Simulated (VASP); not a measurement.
# HgPd (P4/mmm) in VASP: notebook

The runs below take HgPd through single point, with PBEsol.

Everything below comes from runs of VASP 6.6.1. Logs are shortened: lines on timing, memory, paths and dates and some standing lists are left out, and cuts for length are marked.

## 1. The cell of the first run

It takes space group P4/mmm (No. 123, tetragonal). The conventional cell has a = 3.030 Å, b = 3.030 Å, c = 3.729 Å, α = 90.00°, β = 90.00°, γ = 90.00°. Hg (site symmetry 4/mmm) has 8 Pd at 2.84 Å and 4 Hg at 3.03 Å within 3.7 Å. Within 3.7 Å of Pd (site symmetry 4/mmm) lie 8 Hg at 2.84 Å and 4 Pd at 3.03 Å.

## 2. Single point, PBEsol (zz strain of +1 %)

Contents of INCAR:

```
SYSTEM = HgPd
ALGO     = Normal         ! electronic algorithm
EDIFF    = 1E-7           ! SCF threshold, eV
ENCUT    = 520            ! plane-wave cutoff, eV
GGA      = PS             ! functional
ISIF     = 2              ! what is computed and relaxed
ISMEAR   = -1             ! smearing method
LASPH    = .TRUE.         ! aspherical terms in the spheres
LCHARG   = .FALSE.        ! write CHGCAR
LREAL    = .FALSE.        ! projectors in reciprocal space
LWAVE    = .FALSE.        ! write WAVECAR
NBANDS   = 18             ! bands
NELM     = 80             ! most SCF steps
PREC     = Accurate       ! precision mode
SIGMA    = 0.05           ! smearing width, eV
```

Contents of KPOINTS:

```
k-points
0
G
  11 11 9
  0 0 0
```

Contents of POSCAR:

```
HgPd
1.0
    3.0299525574      0.0000000000      0.0000000000
    0.0000000000      3.0299525574      0.0000000000
    0.0000000000      0.0000000000      3.7289200000
Hg Pd
1 1
Direct
    0.0000000000      0.0000000000      0.0000000000
    0.5000000000      0.5000000000      0.5000000000
```

Potentials or basis: VASP PAW PBE potentials, release 64 (Hg, Pd).

Command:

```
cat potpaw_PBE.64/Hg/POTCAR potpaw_PBE.64/Pd/POTCAR > POTCAR
mpirun -np 1 vasp_std > vasp.out
```

OUTCAR:

```text
SYSTEM = HgPd
   EDIFF = 1E-7
   ENCUT = 520
   GGA = PS
   ISIF = 2
   ISMEAR = -1
   LASPH = .TRUE.
   LREAL = .FALSE.
   NELM = 80
   PREC = Accurate

 ion  position               nearest neighbor table
   1  0.000  0.000  0.000-   2 2.84   2 2.84   2 2.84   2 2.84   2 2.84   2 2.84   2 2.84   2 2.84

   2  0.500  0.500  0.500-   1 2.84   1 2.84   1 2.84   1 2.84   1 2.84   1 2.84   1 2.84   1 2.84

  LATTYP: Found a simple tetragonal cell.
 ALAT       =     3.0299525574
 C/A-ratio  =     1.2306859363

  Lattice vectors:

 A1 = (   3.0299525574,   0.0000000000,   0.0000000000)
 A2 = (   0.0000000000,   3.0299525574,   0.0000000000)
 A3 = (   0.0000000000,   0.0000000000,   3.7289200000)

Analysis of symmetry for initial positions (statically):
=====================================================================
 Subroutine PRICEL returns:
 Original cell was already a primitive cell.

 Routine SETGRP: Setting up the symmetry group for a
 simple tetragonal supercell.

 Subroutine GETGRP returns: Found 16 space group operations
 (whereof 16 operations were pure point group operations)
 out of a pool of 16 trial point group operations.

The static configuration has the point symmetry D_4h.

Analysis of symmetry for dynamics (positions and initial velocities):
=====================================================================
 Subroutine PRICEL returns:
 Original cell was already a primitive cell.

 Routine SETGRP: Setting up the symmetry group for a
 simple tetragonal supercell.

 Subroutine GETGRP returns: Found 16 space group operations
 (whereof 16 operations were pure point group operations)
 out of a pool of 16 trial point group operations.

The dynamic configuration has the point symmetry D_4h.

 Subroutine INISYM returns: Found 16 space group operations
 (whereof 16 operations are pure point group operations),
 and found     1 'primitive' translations

----------------------------------------------------------------------------------------

                                     Primitive cell

  volume of cell :      34.2338

  direct lattice vectors                    reciprocal lattice vectors
     3.029952557  0.000000000  0.000000000     0.330038171  0.000000000  0.000000000
     0.000000000  3.029952557  0.000000000     0.000000000  0.330038171  0.000000000
     0.000000000  0.000000000  3.728920000     0.000000000  0.000000000  0.268174163

  length of vectors
     3.029952557  3.029952557  3.728920000     0.330038171  0.330038171  0.268174163

  position of ions in fractional coordinates (direct lattice)
     0.000000000  0.000000000  0.000000000
     0.500000000  0.500000000  0.500000000

  ion indices of the primitive-cell ions
   primitive index   ion index
                 1           1
                 2           2

----------------------------------------------------------------------------------------

 KPOINTS: k-points

Automatic generation of k-mesh.
 Grid dimensions read from file:
 generate k-points for:   11   11    9

 Generating k-lattice:

  Cartesian coordinates                     Fractional coordinates (reciprocal lattice)
     0.030003470  0.000000000  0.000000000     0.090909091  0.000000000  0.000000000
     0.000000000  0.030003470  0.000000000     0.000000000  0.090909091  0.000000000
     0.000000000  0.000000000  0.029797129     0.000000000  0.000000000  0.111111111

  Length of vectors
     0.030003470  0.030003470  0.029797129

  Shift w.r.t. Gamma in fractional coordinates (k-lattice)
     0.000000000  0.000000000  0.000000000

 Subroutine IBZKPT returns following result:
 ===========================================

 Found    105 irreducible k-points:

 Following reciprocal coordinates:
            Coordinates               Weight
  0.000000  0.000000  0.000000      1.000000
  0.090909  0.000000  0.000000      4.000000
  0.181818  0.000000  0.000000      4.000000
  0.272727  0.000000  0.000000      4.000000
  0.363636  0.000000  0.000000      4.000000
  0.454545  0.000000  0.000000      4.000000
[... 16 lines left out ...]
  0.090909  0.000000  0.111111      8.000000
  0.181818  0.000000  0.111111      8.000000
 [... further k-points ...]
   k-points           NKPTS =    105   k-points in BZ     NKDIM =    105   number of bands    NBANDS=     18
   number of dos      NEDOS =    301   number of ions     NIONS =      2
   total plane-waves  NPLWV =  16128
   dimension x,y,z NGX =    24 NGY =   24 NGZ =   28
   dimension x,y,z NGXF=    48 NGYF=   48 NGZF=   56
   ions per type =               1   1
   NGX,Y,Z   is equivalent  to a cutoff of  13.17, 13.17, 12.48 a.u.
   NGXF,Y,Z  is equivalent  to a cutoff of  26.34, 26.34, 24.97 a.u.
 SYSTEM =  HgPd
   PREC   = accura    normal or accurate (medium, high low for compatibility)
   ISTART =      0    job   : 0-new  1-cont  2-samecut
   ICHARG =      2    charge: 1-file 2-atom 10-const
   ISPIN  =      1    spin polarized calculation?
   LNONCOLLINEAR =      F non collinear calculations
   LSORBIT =      F    spin-orbit coupling
   LASPH  =      T    aspherical Exc in radial PAW
   ENCUT  =  520.0 eV  38.22 Ry    6.18 a.u.   5.63  5.63  6.93*2*pi/ulx,y,z
   NELM   =     80;   NELMIN=  2; NELMDL= -5     # of ELM steps
   EDIFF  = 0.1E-06   stopping-criterion for ELM
   LREAL  =      F    real-space projection
   EDIFFG = 0.1E-05   stopping-criterion for IOM
   NSW    =      0    number of steps for IOM
   IBRION =     -1    ionic relax: 0-MD 1-quasi-New 2-CG
   NFREE  =      0    steps in history (QN), initial steepest desc. (CG)
   ISIF   =      2    stress and relaxation
   ISYM   =      2    0-nonsym 1-usesym 2-fastsym
   POTIM  = 0.5000    time-step for ionic-motion
   TEBEG  =    0.0;   TEEND  =   0.0 temperature during run
   PSTRESS=    0.0 pullay stress
   NELECT =      22.0000    total number of electrons
   NUPDOWN=      -1.0000    fix difference up-down
   EMIN   =  10.00;   EMAX   =-10.00  energy-range for DOS
   EFERMI =   0.00;   METHOD = LEGACY
   ISMEAR =    -1;   SIGMA  =   0.05  broadening in eV -4-tet -1-fermi 0-gaus
   EFERMI_NEDOS =   21; number of points for ismear=-14 and -15
   IALGO  =     38    algorithm
   IMIX   =      4    mixing-type and parameters
     AMIX     =   0.40;   BMIX     =  1.00
     AMIX_MAG =   1.60;   BMIX_MAG =  1.00
  volume/ion in A,a.u.               =      17.12       115.51
  Fermi-wavevector in a.u.,A,eV,Ry     =   1.412746  2.669703 27.155213  1.995852
  Thomas-Fermi vector in A             =   2.534463
   LORBIT       =      0    0 simple, 1 ext, 2 COOP (PROOUT), +10 PAW based schemes
   GGA     = PS    functional components
   LHFCALC =     F    Hartree Fock is set to
   AEXX    =    0.0000 exact exchange contribution
   IVDW    =     0    specifies the selected vdW correction
   LEPSILON=     F    determine dielectric tensor
   LRPA    =     F    only Hartree local field effects (RPA)
 non-spin polarized calculation
  energy-cutoff  :      520.00
  volume of cell :       34.23
 maximum number of plane-waves:       933
 NGX is ok and might be reduce to    24
   NGX = 11   NGY = 11   NGZ = 13

 number of electron      22.0000000 magnetization

 Free energy of the ion-electron system (eV)
  ---------------------------------------------------
  ext. energy  EPLUGINS =         0.00000000
  ---------------------------------------------------
  free energy    TOTEN  =        -6.98797077 eV

  energy without entropy =       -6.98396871  energy(sigma->0) =       -6.98596974

 E-fermi :   6.6364     XC(G=0): -12.6736

 val. band max:        6.5989245401   @ k =   0.1818   0.0909   0.3333
 cond. band min:       6.6518146081   @ k =   0.4545   0.0909   0.4444
 fundamental gap:      0.0528900680
 Fermi energy:         6.6364320140

 k-point     1 :       0.0000    0.0000    0.0000
  band No.  band energies     occupation
      1      -3.0571      2.00000
      2      -1.8653      2.00000
      3      -1.5569      2.00000
      4      -0.2818      2.00000
      5      -0.2818      2.00000
      6       0.2083      2.00000
[... 10 lines left out ...]
     17      22.2463      0.00000
     18      22.9586      0.00000

 k-point     2 :       0.0909    0.0000    0.0000
  band No.  band energies     occupation
      1      -2.8892      2.00000
      2      -1.7884      2.00000
      3      -1.4968      2.00000
      4      -0.3362      2.00000
      5      -0.2572      2.00000
      6       0.1585      2.00000
[... 10 lines left out ...]
     17      22.3855      0.00000
     18      23.5195      0.00000

 k-point     3 :       0.1818    0.0000    0.0000
  band No.  band energies     occupation
      1      -2.4407      2.00000
      2      -1.5517      2.00000
      3      -1.3068      2.00000
      4      -0.4794      2.00000
      5      -0.1896      2.00000
      6       0.0273      2.00000
[... 10 lines left out ...]
     17      22.5358      0.00000
     18      22.7088      0.00000

 k-point     4 :       0.2727    0.0000    0.0000
  band No.  band energies     occupation
      1      -1.9531      2.00000
      2      -1.1887      2.00000
      3      -0.8285      2.00000
      4      -0.6615      2.00000
      5      -0.1393      2.00000
      6      -0.0976      2.00000
[... 375 lines left out ...]
      4      -0.2689      2.00000
      5      -0.2689      2.00000
      6       0.2181      2.00000
[... 10 lines left out ...]
     17      22.2414      0.00000
     18      22.9606      0.00000

 k-point    23 :       0.0909    0.0000    0.1111
  band No.  band energies     occupation
      1      -2.7626      2.00000
      2      -1.7651      2.00000
      3      -1.4113      2.00000
      4      -0.3243      2.00000
      5      -0.2515      2.00000
      6       0.1678      2.00000
[... 10 lines left out ...]
     17      22.2569      0.00000
     18      23.5236      0.00000

 k-point    24 :       0.1818    0.0000    0.1111
  band No.  band energies     occupation
      1      -2.3435      2.00000
      2      -1.5142      2.00000
      3      -1.2370      2.00000
      4      -0.4627      2.00000
      5      -0.2087      2.00000
      6       0.0402      2.00000
[... 10 lines left out ...]
     17      22.0396      0.00000
     18      23.1359      0.00000

 [... further k-points ...]
[... 5 lines left out ...]
  --------------------------------------------------------------------------------------
  -------------------------------------------------------------------------------------
  Total       -0.1166212     -0.1166212     -0.0213542      0.0000000      0.0000000      0.0000000
  in kB       -5.4579966     -5.4579966     -0.9994006      0.0000000      0.0000000      0.0000000
  external PRESSURE =      -3.9717980 kB  Pullay stress =       0.0000000 kB

 VOLUME and BASIS-vectors are now :
 -----------------------------------------------------------------------------
  energy-cutoff  :      520.00
  volume of cell :       34.23
      direct lattice vectors                 reciprocal lattice vectors
     3.029952557  0.000000000  0.000000000     0.330038171  0.000000000  0.000000000
     0.000000000  3.029952557  0.000000000     0.000000000  0.330038171  0.000000000
     0.000000000  0.000000000  3.728920000     0.000000000  0.000000000  0.268174163

 POSITION                                       TOTAL-FORCE (eV/Angst)
 -----------------------------------------------------------------------------------
      0.00000      0.00000      0.00000         0.000000      0.000000      0.000000
      1.51498      1.51498      1.86446         0.000000      0.000000      0.000000
 -----------------------------------------------------------------------------------
    total drift:                                0.000000      0.000000     -0.000000

  FREE ENERGIE OF THE ION-ELECTRON SYSTEM (eV)
  ---------------------------------------------------
  free  energy   TOTEN  =        -6.9879707664 eV

  energy  without entropy=       -6.9839687141  energy(sigma->0) =       -6.98596974
```

Wall time 31 s (1 thread of Intel Xeon Platinum 8488C (Sapphire Rapids), shared host); peak memory 0.19 GiB.

Results:

```yaml
Free_energy: -6.9880 eV
Pressure: -0.4 GPa
Band_gap_on_the_k_mesh: zero (band 11 reaches 8.37 eV, above the bottom of band 12 at 5.14 eV)
```

Stress tensor (GPa, compression positive):
```
-0.55  0.00  0.00
 0.00 -0.55  0.00
 0.00  0.00 -0.10
```

Levels at points of the mesh, in eV from the Fermi level:
```csv
k point,band 9,band 10,band 11,band 12,band 13,band 14
"(0.00, 0.00, 0.00)",-1.47,-1.47,-1.32,2.55,8.22,8.22
```

Caveat: the cell differs from its parent crystal (zz strain of +1 %); the PAW data sets were made with another functional, which shifts forces and pressure a little; spin-orbit coupling is left out, which moves the levels of the heavy elements.

## 3. Single point, PBEsol (zz strain of +2 %)

Contents of INCAR:

```
ALGO     = Normal         # electronic algorithm
EDIFF    = 1E-6           # SCF threshold, eV
ENCUT    = 520            # plane-wave cutoff, eV
GGA      = PS             # functional
ISIF     = 2              # what is computed and relaxed
ISMEAR   = -1             # smearing method
LASPH    = T              # aspherical terms in the spheres
LCHARG   = F              # write CHGCAR
LREAL    = F              # projectors in reciprocal space
LWAVE    = F              # write WAVECAR
NBANDS   = 18             # bands
NELM     = 100            # most SCF steps
PREC     = Accurate       # precision mode
SIGMA    = 0.05           # smearing width, eV
```

Contents of KPOINTS:

```
k-points
0
Gamma
  11 11 9
```

Edit POSCAR of step 2 so:

```diff
@@ -4,3 +4,3 @@
     0.0000000000      3.0299525574      0.0000000000
-    0.0000000000      0.0000000000      3.7289200000
+    0.0000000000      0.0000000000      3.7658400000
 Hg Pd
```

Potentials or basis: VASP PAW PBE potentials, release 64 (Hg, Pd).

Command:

```
cat potpaw_PBE.64/Hg/POTCAR potpaw_PBE.64/Pd/POTCAR > POTCAR
mpirun -np 1 vasp_std > vasp.out
```

Run time: 31 s. Hardware: 1 thread of Intel Xeon Platinum 8488C (Sapphire Rapids), shared host; peak memory 0.19 GiB.

Results (log left out):

| Item | Value |
| --- | --- |
| Free energy | -6.9862 eV |
| Pressure | -1.8 GPa |
| Band gap on the k mesh | zero (band 11 reaches 8.22 eV, above the bottom of band 12 at 5.06 eV) |

Levels at points of the mesh, in eV from the Fermi level:
| k point | band 7 | band 8 | band 9 | band 10 | band 11 | band 12 | band 13 | band 14 | band 15 | band 16 |
| --- | --- | --- | --- | --- | --- | --- | --- | --- | --- | --- |
| (0.00, 0.00, 0.00) | -3.28 | -2.67 | -1.44 | -1.44 | -1.27 | 2.43 | 8.00 | 8.31 | 8.31 | 14.90 |

Caveat: the cell differs from its parent crystal (zz strain of +2 %); the PAW data sets were made with another functional, which shifts forces and pressure a little; spin-orbit coupling is left out, which moves the levels of the heavy elements.
